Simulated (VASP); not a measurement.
# Bi2Se3 in VASP: notebook

Runs on Bi2Se3. Level: PBEsol. Tasks: single point.

All numbers are computed with VASP 6.6.1; they aren't measurements. Logs are shortened: lines on timing, memory, paths and dates and some standing lists are left out, and cuts for length are marked.

### Step 1. The cell of the first run

The cell holds a slab with vacuum, 5 atoms: a = 4.143 Å, b = 4.143 Å, c = 21.966 Å, α = 90.00°, β = 90.00°, γ = 120.00°.

### Step 2. Single point, PBEsol

INCAR reads:

```
PREC = Accurate
ENCUT = 520
EDIFF = 1E-7
ISMEAR = -1
SIGMA = 0.02
LREAL = F
LASPH = T
NELM = 80
ALGO = Normal
ISIF = 2
LWAVE = F
LCHARG = F
GGA = PS
NBANDS = 32
```

KPOINTS reads:

```
regular mesh
0
Gamma
  6 6 1
```

POSCAR reads:

```
Bi2Se3
1.0
    4.1430000001      0.0000000000      0.0000000000
   -2.0715000000      3.5879432479      0.0000000000
    0.0000000000      0.0000000000     21.9661842666
Se Bi
3 2
Direct
    0.3333333333      0.6666666667      0.6558307238
    0.6666666667      0.3333333333      0.5000000000
    0.0000000000      0.0000000000      0.3441692762
    0.0000000000      0.0000000000      0.5856976471
    0.3333333333      0.6666666667      0.4143023529
```

Potentials or basis: VASP PAW PBE potentials, release 64 (Se, Bi_d).

Command:

```bash
$ cat potpaw_PBE.64/Se/POTCAR potpaw_PBE.64/Bi_d/POTCAR > POTCAR
$ mpirun -np 1 vasp_std > vasp.out
```

OUTCAR:

```text
PREC = Accurate
   ENCUT = 520
   EDIFF = 1E-7
   ISMEAR = -1
   LREAL = F
   LASPH = T
   NELM = 80
   ISIF = 2
   GGA = PS

 ion  position               nearest neighbor table
   1  0.333  0.667  0.656-   4 2.85   4 2.85   4 2.85
   2  0.667  0.333  0.500-   5 3.04   4 3.04   5 3.04   4 3.04   4 3.04   5 3.04
   3  0.000  0.000  0.344-   5 2.85   5 2.85   5 2.85
   4  0.000  0.000  0.586-   1 2.85   1 2.85   1 2.85   2 3.04   2 3.04   2 3.04
   5  0.333  0.667  0.414-   3 2.85   3 2.85   3 2.85   2 3.04   2 3.04   2 3.04

  LATTYP: Found a hexagonal cell.
 ALAT       =     4.1430000001
 C/A-ratio  =     5.3019995815

  Lattice vectors:

 A1 = (   4.1430000001,   0.0000000000,   0.0000000000)
 A2 = (  -2.0715000000,   3.5879432479,   0.0000000000)
 A3 = (   0.0000000000,   0.0000000000,  21.9661842666)

Analysis of symmetry for initial positions (statically):
=====================================================================
 Subroutine PRICEL returns:
 Original cell was already a primitive cell.

 Routine SETGRP: Setting up the symmetry group for a
 hexagonal supercell.

 Subroutine GETGRP returns: Found 12 space group operations
 (whereof  6 operations were pure point group operations)
 out of a pool of 24 trial point group operations.

The static configuration has the point symmetry C_3v.
 The point group associated with its full space group is D_3d.

Analysis of symmetry for dynamics (positions and initial velocities):
=====================================================================
 Subroutine PRICEL returns:
 Original cell was already a primitive cell.

 Routine SETGRP: Setting up the symmetry group for a
 hexagonal supercell.

 Subroutine GETGRP returns: Found 12 space group operations
 (whereof  6 operations were pure point group operations)
 out of a pool of 24 trial point group operations.

The dynamic configuration has the point symmetry C_3v.
 The point group associated with its full space group is D_3d.

 Subroutine INISYM returns: Found 12 space group operations
 (whereof  6 operations are pure point group operations),
 and found     1 'primitive' translations

----------------------------------------------------------------------------------------

                                     Primitive cell

  volume of cell :     326.5240

  direct lattice vectors                    reciprocal lattice vectors
     4.143000000  0.000000000  0.000000000     0.241370987  0.139355604  0.000000000
    -2.071500000  3.587943248  0.000000000     0.000000000  0.278711209  0.000000000
     0.000000000  0.000000000 21.966184267     0.000000000  0.000000000  0.045524520

  length of vectors
     4.143000000  4.143000000 21.966184267     0.278711209  0.278711209  0.045524520

  position of ions in fractional coordinates (direct lattice)
     0.333333333  0.666666667  0.655830724
     0.666666667  0.333333333  0.500000000
     0.000000000  0.000000000  0.344169276
     0.000000000  0.000000000  0.585697647
     0.333333333  0.666666667  0.414302353

  ion indices of the primitive-cell ions
   primitive index   ion index
                 1           1
                 2           2
                 3           3
                 4           4
                 5           5

----------------------------------------------------------------------------------------

 KPOINTS: regular mesh

Automatic generation of k-mesh.
 Grid dimensions read from file:
 generate k-points for:    6    6    1

 Generating k-lattice:

  Cartesian coordinates                     Fractional coordinates (reciprocal lattice)
     0.040228498  0.023225934  0.000000000     0.166666667  0.000000000  0.000000000
     0.000000000  0.046451868  0.000000000     0.000000000  0.166666667  0.000000000
     0.000000000  0.000000000  0.045524520     0.000000000  0.000000000  1.000000000

  Length of vectors
     0.046451868  0.046451868  0.045524520

  Shift w.r.t. Gamma in fractional coordinates (k-lattice)
     0.000000000  0.000000000  0.000000000

 Subroutine IBZKPT returns following result:
 ===========================================

 Found      7 irreducible k-points:

 Following reciprocal coordinates:
            Coordinates               Weight
  0.000000  0.000000  0.000000      1.000000
  0.166667 -0.000000  0.000000      6.000000
  0.333333  0.000000  0.000000      6.000000
  0.500000 -0.000000  0.000000      3.000000
  0.166667  0.166667  0.000000      6.000000
  0.333333  0.166667  0.000000     12.000000
  0.333333  0.333333  0.000000      2.000000
   k-points           NKPTS =      7   k-points in BZ     NKDIM =      7   number of bands    NBANDS=     32
   number of dos      NEDOS =    301   number of ions     NIONS =      5
   total plane-waves  NPLWV = 172032
   dimension x,y,z NGX =    32 NGY =   32 NGZ =  168
   dimension x,y,z NGXF=    64 NGYF=   64 NGZF=  336
   ions per type =               3   2
   NGX,Y,Z   is equivalent  to a cutoff of  12.84, 12.84, 12.71 a.u.
   NGXF,Y,Z  is equivalent  to a cutoff of  25.68, 25.68, 25.43 a.u.
 SYSTEM =  unknown system
   PREC   = accura    normal or accurate (medium, high low for compatibility)
   ISTART =      0    job   : 0-new  1-cont  2-samecut
   ICHARG =      2    charge: 1-file 2-atom 10-const
   ISPIN  =      1    spin polarized calculation?
   LNONCOLLINEAR =      F non collinear calculations
   LSORBIT =      F    spin-orbit coupling
   LASPH  =      T    aspherical Exc in radial PAW
   ENCUT  =  520.0 eV  38.22 Ry    6.18 a.u.   7.70  7.70 40.84*2*pi/ulx,y,z
   NELM   =     80;   NELMIN=  2; NELMDL= -5     # of ELM steps
   EDIFF  = 0.1E-06   stopping-criterion for ELM
   LREAL  =      F    real-space projection
   EDIFFG = 0.1E-05   stopping-criterion for IOM
   NSW    =      0    number of steps for IOM
   IBRION =     -1    ionic relax: 0-MD 1-quasi-New 2-CG
   NFREE  =      0    steps in history (QN), initial steepest desc. (CG)
   ISIF   =      2    stress and relaxation
   ISYM   =      2    0-nonsym 1-usesym 2-fastsym
   POTIM  = 0.5000    time-step for ionic-motion
   TEBEG  =    0.0;   TEEND  =   0.0 temperature during run
   PSTRESS=    0.0 pullay stress
   NELECT =      48.0000    total number of electrons
   NUPDOWN=      -1.0000    fix difference up-down
   EMIN   =  10.00;   EMAX   =-10.00  energy-range for DOS
   EFERMI =   0.00;   METHOD = LEGACY
   ISMEAR =    -1;   SIGMA  =   0.02  broadening in eV -4-tet -1-fermi 0-gaus
   EFERMI_NEDOS =   21; number of points for ismear=-14 and -15
   IALGO  =     38    algorithm
   IMIX   =      4    mixing-type and parameters
     AMIX     =   0.40;   BMIX     =  1.00
     AMIX_MAG =   1.60;   BMIX_MAG =  1.00
  volume/ion in A,a.u.               =      65.30       440.70
  Fermi-wavevector in a.u.,A,eV,Ry     =   0.864006  1.632735 10.156841  0.746507
  Thomas-Fermi vector in A             =   1.982040
   LORBIT       =      0    0 simple, 1 ext, 2 COOP (PROOUT), +10 PAW based schemes
   GGA     = PS    functional components
   LHFCALC =     F    Hartree Fock is set to
   AEXX    =    0.0000 exact exchange contribution
   IVDW    =     0    specifies the selected vdW correction
   LEPSILON=     F    determine dielectric tensor
   LRPA    =     F    only Hartree local field effects (RPA)
 non-spin polarized calculation
  energy-cutoff  :      520.00
  volume of cell :      326.52
 maximum number of plane-waves:      8822
 NGX is ok and might be reduce to    32
   NGX = 15   NGY = 15   NGZ = 81

 number of electron      48.0000001 magnetization

 Free energy of the ion-electron system (eV)
  ---------------------------------------------------
  ext. energy  EPLUGINS =         0.00000000
  ---------------------------------------------------
  free energy    TOTEN  =       -21.94176709 eV

  energy without entropy =      -21.94176709  energy(sigma->0) =      -21.94176709

 E-fermi :  -1.2034     XC(G=0):  -4.6462

 val. band max:       -1.6139749492   @ k =   0.1667  -0.0000   0.0000
 cond. band min:      -0.8256826516   @ k =   0.0000   0.0000   0.0000
 fundamental gap:      0.7882922976
 Fermi energy:        -1.2034416574

 k-point     1 :       0.0000    0.0000    0.0000
  band No.  band energies     occupation
      1     -24.0065      2.00000
      2     -24.0065      2.00000
      3     -24.0039      2.00000
      4     -24.0039      2.00000
      5     -23.9997      2.00000
      6     -23.9971      2.00000
[... 24 lines left out ...]
     31       3.9868      0.00000
     32       4.1194      0.00000

 k-point     2 :       0.1667   -0.0000    0.0000
  band No.  band energies     occupation
      1     -24.0115      2.00000
      2     -24.0080      2.00000
      3     -24.0010      2.00000
      4     -23.9985      2.00000
      5     -23.9961      2.00000
      6     -23.9936      2.00000
[... 24 lines left out ...]
     31       4.1163      0.00000
     32       4.3315      0.00000

 k-point     3 :       0.3333    0.0000    0.0000
  band No.  band energies     occupation
      1     -24.0234      2.00000
      2     -24.0177      2.00000
      3     -23.9992      2.00000
      4     -23.9970      2.00000
      5     -23.9933      2.00000
      6     -23.9924      2.00000
[... 24 lines left out ...]
     31       3.3852      0.00000
     32       5.0754      0.00000

 k-point     4 :       0.5000   -0.0000    0.0000
  band No.  band energies     occupation
      1     -24.0299      2.00000
      2     -24.0229      2.00000
      3     -24.0016      2.00000
      4     -23.9976      2.00000
      5     -23.9956      2.00000
      6     -23.9914      2.00000
[... 24 lines left out ...]
     31       3.7882      0.00000
     32       5.3692      0.00000

 k-point     5 :       0.1667    0.1667    0.0000
  band No.  band energies     occupation
      1     -24.0166      2.00000
      2     -24.0126      2.00000
      3     -23.9992      2.00000
      4     -23.9975      2.00000
      5     -23.9937      2.00000
      6     -23.9934      2.00000
[... 24 lines left out ...]
     31       4.2294      0.00000
     32       4.3347      0.00000

 k-point     6 :       0.3333    0.1667    0.0000
  band No.  band energies     occupation
      1     -24.0229      2.00000
      2     -24.0175      2.00000
      3     -24.0019      2.00000
      4     -23.9966      2.00000
      5     -23.9949      2.00000
      6     -23.9917      2.00000
[... 24 lines left out ...]
     31       3.7190      0.00000
     32       5.4977      0.00000

 k-point     7 :       0.3333    0.3333    0.0000
  band No.  band energies     occupation
      1     -24.0138      2.00000
      2     -24.0138      2.00000
      3     -24.0116      2.00000
      4     -23.9989      2.00000
      5     -23.9862      2.00000
      6     -23.9862      2.00000
[... 24 lines left out ...]
     31       5.6018      0.00000
     32       5.6019      0.00000

------------------------ aborting loop because EDIFF is reached ----------------------------------------

  FORCE on cell =-STRESS in cart. coord.  units (eV):
  Direction    XX          YY          ZZ          XY          YZ          ZX
  --------------------------------------------------------------------------------------
  -------------------------------------------------------------------------------------
  Total       -0.2154622     -0.2154622      0.7476083     -0.0000000      0.0000000      0.0000000
  in kB       -1.0572228     -1.0572228      3.6683400     -0.0000000      0.0000000      0.0000000
  external PRESSURE =       0.5179648 kB  Pullay stress =       0.0000000 kB

 VOLUME and BASIS-vectors are now :
 -----------------------------------------------------------------------------
  energy-cutoff  :      520.00
  volume of cell :      326.52
      direct lattice vectors                 reciprocal lattice vectors
     4.143000000  0.000000000  0.000000000     0.241370987  0.139355604  0.000000000
    -2.071500000  3.587943248  0.000000000     0.000000000  0.278711209  0.000000000
     0.000000000  0.000000000 21.966184267     0.000000000  0.000000000  0.045524520

 POSITION                                       TOTAL-FORCE (eV/Angst)
 -----------------------------------------------------------------------------------
     -0.00000      2.39196     14.40610         0.000000     -0.000000      0.090069
      2.07150      1.19598     10.98309        -0.000000     -0.000000     -0.000000
      0.00000      0.00000      7.56009        -0.000000     -0.000000     -0.090069
      0.00000      0.00000     12.86554        -0.000000     -0.000000      0.044675
     -0.00000      2.39196      9.10064         0.000000      0.000000     -0.044675
 -----------------------------------------------------------------------------------
    total drift:                                0.000000     -0.000000      0.000118

  FREE ENERGIE OF THE ION-ELECTRON SYSTEM (eV)
  ---------------------------------------------------
  free  energy   TOTEN  =       -21.9417670884 eV

  energy  without entropy=      -21.9417670881  energy(sigma->0) =      -21.94176709
```

It took 72 s on 1 thread of Intel Xeon 6975P-C (Granite Rapids), shared host; peak memory 0.44 GiB.

Results:

```
Free energy            : -21.9418 eV
Largest force          : 0.090 eV/Å
Band gap on the k mesh : 0.79 eV (least direct gap 1.16 eV)
```

Forces in eV/Å, atoms in the order of the input:
```
Se   0.000  0.000  0.090
Se   0.000  0.000  0.000
Se   0.000  0.000 -0.090
Bi   0.000  0.000  0.045
Bi   0.000  0.000 -0.045
```

Levels at points of the mesh, in eV from the valence-band top:
| k point | band 22 | band 23 | band 24 | band 25 | band 26 | band 27 |
| --- | --- | --- | --- | --- | --- | --- |
| (0.00, 0.00, 0.00) | -0.67 | -0.64 | -0.38 | 0.79 | 2.14 | 2.14 |
| (0.50, 0.00, 0.00) | -0.91 | -0.78 | -0.51 | 1.74 | 2.95 | 3.09 |

Caveat: the PAW data sets were made with another functional, which shifts forces and pressure a little; spin-orbit coupling is left out, which moves the levels of the heavy elements.

### Step 3. Single point, PBEsol

INCAR reads:

```
SYSTEM = Bi2Se3
PREC = Accurate
ENCUT = 520
EDIFF = 1E-6
ISMEAR = -1
SIGMA = 0.02
LREAL = .FALSE.
LASPH = .TRUE.
NELM = 60
ALGO = Normal
ISIF = 2
LWAVE = .FALSE.
LCHARG = .FALSE.
LDIPOL = .TRUE.
IDIPOL = 3
DIPOL = 0.5 0.5 0.500
GGA = PS
NBANDS = 32
EFIELD = -0.3
```

KPOINTS reads:

```
regular mesh
0
G
  6 6 1
  0 0 0
```

POSCAR is that of step 2.

Potentials or basis: VASP PAW PBE potentials, release 64 (Se, Bi_d).

Command:

```bash
$ cat potpaw_PBE.64/Se/POTCAR potpaw_PBE.64/Bi_d/POTCAR > POTCAR
$ mpirun -np 1 vasp_std > vasp.out
```

Wall time 74 s (1 thread of Intel Xeon 6975P-C (Granite Rapids), shared host); peak memory 0.43 GiB.

It converged, with:

| Property | Result |
| --- | --- |
| Free energy | -21.9741 eV |
| Largest force | 0.120 eV/Å |
| Band gap on the k mesh | 0.79 eV (least direct gap 1.15 eV) |

Forces on the atoms (eV/Å):
```
Se   0.000  0.000  0.068
Se   0.000  0.000 -0.077
Se   0.000  0.000 -0.120
Bi   0.000  0.000  0.109
Bi   0.000  0.000  0.020
```

Levels at points of the mesh, in eV from the valence-band top:
| k point | band 21 | band 22 | band 23 | band 24 | band 25 | band 26 | band 27 | band 28 |
| --- | --- | --- | --- | --- | --- | --- | --- | --- |
| (0.00, 0.00, 0.00) | -0.67 | -0.67 | -0.66 | -0.37 | 0.79 | 2.14 | 2.14 | 2.64 |
| (0.50, 0.00, 0.00) | -1.72 | -0.91 | -0.78 | -0.51 | 1.74 | 2.94 | 3.09 | 3.69 |

Caveat: the PAW data sets were made with another functional, which shifts forces and pressure a little; spin-orbit coupling is left out, which moves the levels of the heavy elements.
